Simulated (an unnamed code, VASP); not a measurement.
# ZrB2: VASP beside the unnamed code, part 2 of 2

One calculation is typed for both programs; each brings its own data sets. How far apart do they land? The structure shown comes from an earlier run, which isn't shown and may have moved the atoms alone.

VASP 6.6.1 and the unnamed code.

So far: Starting point; the unnamed code: elastic constants, PBE.

## Step 3: VASP: elastic constants, PBE

Level of this step: PBE; plane waves and PAW (Zr_sv, B) (VASP).

The same cell, functional, mesh and smearing now go to VASP, with its own data sets.

Lines of VASP's logs that name or quote its potential files are left out.

Contents of INCAR:

```
SYSTEM = ZrB2
PREC = Accurate
ENCUT = 500
EDIFF = 1E-08
NELM = 120
ISMEAR = 0
SIGMA = 0.1
LREAL = .FALSE.
ALGO = Normal
GGA = PE
NBANDS = 15
LASPH = .TRUE.
LORBIT = 11
LWAVE = .FALSE.
LCHARG = .FALSE.
ISIF = 3
IBRION = 6
NFREE = 2
POTIM = 0.015
NSW = 1
GGA_COMPAT = .FALSE.
KPAR = 2
```

Contents of POSCAR:

```
ZrB2
1.0
    3.1711659774      0.0000000000      0.0000000000
   -1.5855829887      2.7463102960      0.0000000000
    0.0000000000      0.0000000000      3.5422975718
Zr B
1 2
Direct
    0.0000000000      0.0000000000      0.0000000000
    0.3333333333      0.6666666667      0.5000000000
    0.6666666667      0.3333333333      0.5000000000
```

Contents of KPOINTS:

```
Automatic mesh
0
Gamma
15 15 12
0 0 0
```

PAW data sets: Zr_sv and B (PBE family, release 64).

Command:

```sh
$ mpirun -np 2 vasp_std
```

Numbers of over 12 decimals in the logs are rounded to 6 here.

Output:

```text
[banner, memory and clock lines left out]
running    2 mpi-ranks, on    1 nodes
 distrk:  each k-point on    1 cores,    2 groups
 distr:  one band on    1 cores,    1 groups

 POSCAR found type information on POSCAR ZrB
 POSCAR found :  2 types and       3 ions
 LDA part: xc-table for (Slater+PW92), standard interpolation
 POSCAR, INCAR and KPOINTS ok, starting setup
 FFT: planning ... GRIDC
 FFT: planning ... GRID_SOFT
 FFT: planning ... GRID
 WAVECAR not read
 entering main loop
       N       E                     dE             d eps       ncg     rms          rms(c)
DAV:   1     0.100496279405E+03    0.10050E+03   -0.95225E+03  5670   0.116E+03
DAV:   2    -0.233598526512E+02   -0.12386E+03   -0.11951E+03  7217   0.299E+02
DAV:   3    -0.275939910187E+02   -0.42341E+01   -0.42155E+01  9230   0.473E+01
DAV:   4    -0.276606941689E+02   -0.66703E-01   -0.66695E-01  6452   0.549E+00
DAV:   5    -0.276622408305E+02   -0.15467E-02   -0.15466E-02  8932   0.585E-01    0.213E+01
DAV:   6    -0.250173368413E+02    0.26449E+01   -0.63524E+00  7053   0.172E+01    0.859E+00
DAV:   7    -0.249803439080E+02    0.36993E-01   -0.71358E-01  8327   0.531E+00    0.312E+00
DAV:   8    -0.249830809108E+02   -0.27370E-02   -0.95226E-02  6839   0.264E+00    0.522E-01
DAV:   9    -0.249790748284E+02    0.40061E-02   -0.20576E-02  7194   0.110E+00    0.192E-01
DAV:  10    -0.249788391948E+02    0.23563E-03   -0.13353E-03  6708   0.344E-01    0.398E-02
DAV:  11    -0.249788495421E+02   -0.10347E-04   -0.59085E-05  7883   0.751E-02    0.116E-02
DAV:  12    -0.249788480188E+02    0.15233E-05   -0.32671E-06  7238   0.125E-02    0.408E-03
DAV:  13    -0.249788480285E+02   -0.97582E-08   -0.28697E-07  7565   0.487E-03    0.181E-03
DAV:  14    -0.249788479789E+02    0.49653E-07   -0.15854E-08  5215   0.143E-03    0.426E-04
DAV:  15    -0.249788479574E+02    0.21504E-07   -0.49981E-09  3339   0.607E-04    0.855E-05
DAV:  16    -0.249788479534E+02    0.40197E-08   -0.10339E-09  3073   0.272E-04
   1 F= -.24978848E+02 E0= -.24978295E+02  d E =-.110531E-02
[... from here on, the cycles between the ionic steps are left out ...]
   2 F= -.24967270E+02 E0= -.24966708E+02  d E =-.112364E-02
   3 F= -.24965899E+02 E0= -.24965374E+02  d E =-.104962E-02
  12 F= -.24973363E+02 E0= -.24972785E+02  d E =-.115546E-02
  13 F= -.24973363E+02 E0= -.24972785E+02  d E =-.115546E-02
  14 F= -.24977388E+02 E0= -.24976836E+02  d E =-.110428E-02
  15 F= -.24977388E+02 E0= -.24976836E+02  d E =-.110429E-02
  16 F= -.24977268E+02 E0= -.24976715E+02  d E =-.110600E-02
  17 F= -.24977268E+02 E0= -.24976715E+02  d E =-.110601E-02
  18 F= -.24977170E+02 E0= -.24976629E+02  d E =-.108295E-02
  19 F= -.24977170E+02 E0= -.24976629E+02  d E =-.108295E-02
  20 F= -.24977748E+02 E0= -.24977186E+02  d E =-.112381E-02
 Finite differences progress:
  Degree of freedom:  10/ 10
  Displacement:        1/  2
  Total:              19/ 20
 bond charge predicted
       N       E                     dE             d eps       ncg     rms          rms(c)
DAV:   1    -0.249790899297E+02   -0.13422E-02   -0.63372E-01  8527   0.446E+00    0.170E-01
DAV:   2    -0.249780372221E+02    0.10527E-02   -0.55063E-03 11222   0.530E-01    0.828E-02
DAV:   3    -0.249777458504E+02    0.29137E-03   -0.76143E-04 11019   0.175E-01    0.188E-02
DAV:   4    -0.249777472116E+02   -0.13611E-05   -0.77151E-05 10599   0.678E-02    0.695E-03
DAV:   5    -0.249777476819E+02   -0.47034E-06   -0.12222E-06 11292   0.883E-03    0.294E-03
DAV:   6    -0.249777477368E+02   -0.54897E-07   -0.11812E-07 10438   0.329E-03    0.285E-04
DAV:   7    -0.249777477357E+02    0.11366E-08   -0.37815E-09  6696   0.617E-04
  21 F= -.24977748E+02 E0= -.24977186E+02  d E =-.112381E-02
 Finite differences progress:
  Degree of freedom:  10/ 10
  Displacement:        2/  2
  Total:              20/ 20
```

From OUTCAR (step 3):

```text
ion  position               nearest neighbor table
   1  0.000  0.000  0.000-   2 2.55   3 2.55   2 2.55   3 2.55   2 2.55   2 2.55   3 2.55   3 2.55
                             3 2.55   3 2.55   2 2.55   2 2.55
   2  0.333  0.667  0.500-   3 1.83   3 1.83   3 1.83   1 2.55   1 2.55   1 2.55   1 2.55   1 2.55
                             1 2.55
   3  0.667  0.333  0.500-   2 1.83   2 1.83   2 1.83   1 2.55   1 2.55   1 2.55   1 2.55   1 2.55
                             1 2.55

  LATTYP: Found a hexagonal cell.
 ALAT       =     3.1711659774
 C/A-ratio  =     1.1170331660

 Subroutine GETGRP returns: Found 24 space group operations
 (whereof 24 operations were pure point group operations)

The static configuration has the point symmetry D_6h.

 Found    189 irreducible k-points:

   k-points           NKPTS =    189   k-points in BZ     NKDIM =    189   number of bands    NBANDS=     15

   dimension x,y,z NGX =    24 NGY =   24 NGZ =   28
   dimension x,y,z NGXF=    48 NGYF=   48 NGZF=   56

   ENCUT  =  500.0 eV  36.75 Ry    6.06 a.u.   5.78  5.78  6.46*2*pi/ulx,y,z

   NELECT =      18.0000    total number of electrons

 k-points in reciprocal lattice and weights: Automatic mesh
   0.00000000  0.00000000  0.00000000       0.000
   0.06666667  0.00000000  0.00000000       0.002
   0.13333333  0.00000000  0.00000000       0.002
   0.20000000  0.00000000  0.00000000       0.002
   0.26666667  0.00000000  0.00000000       0.002
   0.33333333 -0.00000000  0.00000000       0.002
   0.40000000  0.00000000  0.00000000       0.002
   0.46666667  0.00000000  0.00000000       0.002
   0.06666667  0.06666667  0.00000000       0.002
[...]
14      15.3576      0.00000
    ...

 k-point     2 :       0.0667    0.0000    0.0000
  band No.  band energies     occupation
    ...
      5      -2.1401      2.00000
      6       7.6109      2.00000
      7       7.8817      2.00000
      8       7.9654      2.00000
      9       8.0498      2.00000
     10      13.8167      0.00000
     11      14.0073      0.00000
     12      14.0650      0.00000
     13      14.2567      0.00000
     14      15.7527      0.00000
    ...

 k-point     3 :       0.1333    0.0000    0.0000
  band No.  band energies     occupation
    ...
      5      -1.8796      2.00000
      6       6.9301      2.00000
      7       7.7653      2.00000
      8       7.8734      2.00000
      9       8.2202      2.00000
     10      13.2290      0.00000
     11      13.6614      0.00000
     12      13.8826      0.00000
     13      14.3283      0.00000
     14      16.4562      0.00000
    ...

 k-point     4 :       0.2000    0.0000    0.0000
  band No.  band energies     occupation
    ...
      5      -1.4652      2.00000
      6       6.0450      2.00000
      7       7.4472      2.00000
      8       7.8267      2.00000
      9       8.4432      2.00000
     10      12.6814      0.00000
     11      13.4497      0.00000
     12      13.8039      0.00000
     13      14.3932      0.00000
     14      16.6712      0.00000
    ...

  Total        0.0255067      0.0255067      0.0415072      0.0000000      0.0000000      0.0000000
  in kB        1.3246795      1.3246795      2.1556601      0.0000000      0.0000000      0.0000000
  external PRESSURE =       1.6016731 kB  Pullay stress =       0.0000000 kB

  energy-cutoff  :      500.00
  volume of cell :       30.85
      direct lattice vectors                 reciprocal lattice vectors
     3.171165977  0.000000000  0.000000000     0.315341426  0.182062457  0.000000000
    -1.585582989  2.746310296  0.000000000     0.000000000  0.364124914  0.000000000
     0.000000000  0.000000000  3.542297572     0.000000000  0.000000000  0.282302652

 POSITION                                       TOTAL-FORCE (eV/Angst)
 -----------------------------------------------------------------------------------
      0.00000      0.00000      0.00000         0.000000      0.000000     -0.105263
     -0.00000      1.83087      1.75615         0.000000      0.000000      0.146662
      1.58558      0.91544      1.77115        -0.000000      0.000000     -0.041399
 -----------------------------------------------------------------------------------
    total drift:                                0.000000      0.000000     -0.000002

  FREE ENERGIE OF THE ION-ELECTRON SYSTEM (eV)
  ---------------------------------------------------
  free  energy   TOTEN  =       -24.9777477357 eV

  energy  without entropy=      -24.9766239305  energy(sigma->0) =      -24.97718583

  SYMMETRIZED ELASTIC MODULI (kBar)
 Direction    XX          YY          ZZ          XY          YZ          ZX
 --------------------------------------------------------------------------------
 XX        5657.9654    524.9533   1206.9573      0.0000      0.0000      0.0000
 YY         524.9533   5657.9654   1206.9573     -0.0000      0.0000      0.0000
 ZZ        1206.9573   1206.9573   4317.5901      0.0000      0.0000      0.0000
 XY           0.0000      0.0000      0.0000   2566.5060      0.0000      0.0000
 YZ           0.0000      0.0000      0.0000      0.0000   2531.6798      0.0000
 ZX           0.0000     -0.0000      0.0000      0.0000      0.0000   2531.6803
 --------------------------------------------------------------------------------

 Eigenvectors and eigenvalues of the dynamical matrix
 ----------------------------------------------------

   1 f  =   22.978734 THz   144.379642 2PiTHz  766.488051 cm-1    95.032364 meV
             X         Y         Z           dx          dy          dz
      0.000000  0.000000  0.000000     0.000000   -0.000000    0.000000
     -0.000000  1.830874  1.771149    -0.707107    0.000008   -0.000000
      1.585583  0.915437  1.771149     0.707107   -0.000008    0.000000

   2 f  =   22.978734 THz   144.379642 2PiTHz  766.488051 cm-1    95.032364 meV
             X         Y         Z           dx          dy          dz
      0.000000  0.000000  0.000000     0.000000   -0.000000    0.000000
     -0.000000  1.830874  1.771149     0.000008    0.707107    0.000000
      1.585583  0.915437  1.771149    -0.000008   -0.707107    0.000000

   3 f  =   16.834753 THz   105.775871 2PiTHz  561.546909 cm-1    69.622912 meV
             X         Y         Z           dx          dy          dz
      0.000000  0.000000  0.000000    -0.000000    0.000000   -0.000000
     -0.000000  1.830874  1.771149     0.000000   -0.000000   -0.707107
      1.585583  0.915437  1.771149     0.000000   -0.000000    0.707107

   4 f  =   14.011540 THz    88.037104 2PiTHz  467.374675 cm-1    57.947048 meV
             X         Y         Z           dx          dy          dz
      0.000000  0.000000  0.000000    -0.000000    0.000000    0.437873
     -0.000000  1.830874  1.771149     0.000000   -0.000000   -0.635715
      1.585583  0.915437  1.771149     0.000000   -0.000000   -0.635715

   5 f  =   13.468741 THz    84.626596 2PiTHz  449.268845 cm-1    55.702212 meV
             X         Y         Z           dx          dy          dz
      0.000000  0.000000  0.000000     0.437778   -0.000007    0.000000
     -0.000000  1.830874  1.771149    -0.635748    0.000010   -0.000000
      1.585583  0.915437  1.771149    -0.635748    0.000010   -0.000000

   6 f  =   13.468741 THz    84.626596 2PiTHz  449.268845 cm-1    55.702212 meV
             X         Y         Z           dx          dy          dz
      0.000000  0.000000  0.000000     0.000007    0.437778   -0.000000
     -0.000000  1.830874  1.771149    -0.000010   -0.635748    0.000000
      1.585583  0.915437  1.771149    -0.000010   -0.635748    0.000000

   7 f/i=    0.000740 THz     0.004652 2PiTHz    0.024699 cm-1     0.003062 meV
             X         Y         Z           dx          dy          dz
      0.000000  0.000000  0.000000    -0.849717   -0.293823   -0.000000
     -0.000000  1.830874  1.771149    -0.292559   -0.101164   -0.000000
      1.585583  0.915437  1.771149    -0.292559   -0.101164   -0.000000

   8 f/i=    0.000740 THz     0.004652 2PiTHz    0.024699 cm-1     0.003062 meV
             X         Y         Z           dx          dy          dz
      0.000000  0.000000  0.000000    -0.293823    0.849717   -0.000000
     -0.000000  1.830874  1.771149    -0.101164    0.292559   -0.000000
      1.585583  0.915437  1.771149    -0.101164    0.292559   -0.000000

   9 f/i=    0.002252 THz     0.014152 2PiTHz    0.075132 cm-1     0.009315 meV
             X         Y         Z           dx          dy          dz
      0.000000  0.000000  0.000000     0.000000   -0.000000   -0.899037
     -0.000000  1.830874  1.771149     0.000000   -0.000000   -0.309623
      1.585583  0.915437  1.771149     0.000000   -0.000000   -0.309623

 ELASTIC MODULI CONTR FROM IONIC RELAXATION (kBar)
 Direction    XX          YY          ZZ          XY          YZ          ZX
 --------------------------------------------------------------------------------
 XX         -16.9774     16.9774      0.0000     -0.0000      0.0000      0.0000
 YY          16.9774    -16.9774     -0.0000      0.0000      0.0000      0.0000
 ZZ           0.0000     -0.0000     -0.0000      0.0000      0.0000      0.0000
 XY          -0.0000      0.0000      0.0000    -16.9774      0.0000      0.0000
 YZ           0.0000      0.0000      0.0000      0.0000      0.0000      0.0000
 ZX           0.0000      0.0000      0.0000      0.0000      0.0000      0.0000
 --------------------------------------------------------------------------------

 TOTAL ELASTIC MODULI (kBar)
 Direction    XX          YY          ZZ          XY          YZ          ZX
 --------------------------------------------------------------------------------
 XX        5640.9880    541.9307   1206.9573     -0.0000      0.0000      0.0000
 YY         541.9307   5640.9880   1206.9573      0.0000      0.0000      0.0000
 ZZ        1206.9573   1206.9573   4317.5901      0.0000      0.0000      0.0000
 XY          -0.0000      0.0000      0.0000   2549.5286      0.0000      0.0000
 YZ           0.0000      0.0000      0.0000      0.0000   2531.6798      0.0000
 ZX           0.0000     -0.0000      0.0000      0.0000      0.0000   2531.6803
 --------------------------------------------------------------------------------

 total charge
# of ion       s       p       d       tot
------------------------------------------
    1        2.167   6.029   1.766   9.963
    2        0.664   1.238   0.000   1.902
    3        0.664   1.238   0.000   1.902
--------------------------------------------------
tot          3.495   8.504   1.766  13.766

[... 2 further parts left out ...]
```

CONTCAR:

```
ZrB2
   1.00000000000000
     3.1711659773999998    0.0000000000000000    0.0000000000000000
    -1.5855829886999999    2.7463102959999999    0.0000000000000000
     0.0000000000000000    0.0000000000000000    3.5422975717999998
  Zr              B
     1     2
Direct
     0.0000000000000000    0.0000000000000000    0.0000000000000000
     0.3333333332999970    0.6666666667000030    0.4957654602144625
     0.6666666667000030    0.3333333332999970    0.5000000000000000
```

Levels, forces or a CONTCAR printed for this step are those of its last displaced cell, not of the structure at rest.

## Step 4: Differences

Known differences besides the potentials themselves: the cutoff is 420 eV in the unnamed code and 500 eV in VASP; VASP takes each elastic constant from one size of strain, the unnamed code from those that its log lists. Total energies have different zeros and are not compared.

Compared:

```tsv
quantity	unnamed code	VASP	difference
C11 (GPa)	564.1	564.1	+0.00 %
C22 (GPa)	564.1	564.1	+0.00 %
C33 (GPa)	431.4	431.8	-0.08 %
C12 (GPa)	54.2	54.2	+0.06 %
C13 (GPa)	120.5	120.7	-0.18 %
C23 (GPa)	120.5	120.7	-0.18 %
C44 (GPa)	253.2	253.2	+0.01 %
C55 (GPa)	253.2	253.2	+0.01 %
C66 (GPa)	254.9	254.9	-0.01 %
```

## Step 5: Results

- difference in C13 (elastic constants, PBE): -0.18 %

In words: The difference in C13 is -0.18 % (elastic constants, PBE), within the 5 % picked in this series as the mark of a large difference. Such differences can come from data sets, numerical settings and the points named under the comparisons, not from the functional's error against experiment.

[Lines on the potential files, build, host, timing and source positions are cut from VASP's logs without a mark.]

[Logs are printed without paths, hosts, clocks, repeated set-up lines and the standing remarks that a program may print on its own settings, such as how far it seeks lower states.]

[Hosts, paths, dates, database ids (printed as entryN), source tags and the programs' standing remarks are cut or masked in the printed files.]

[VASP runs that did not converge can be left out without a line of their own.]
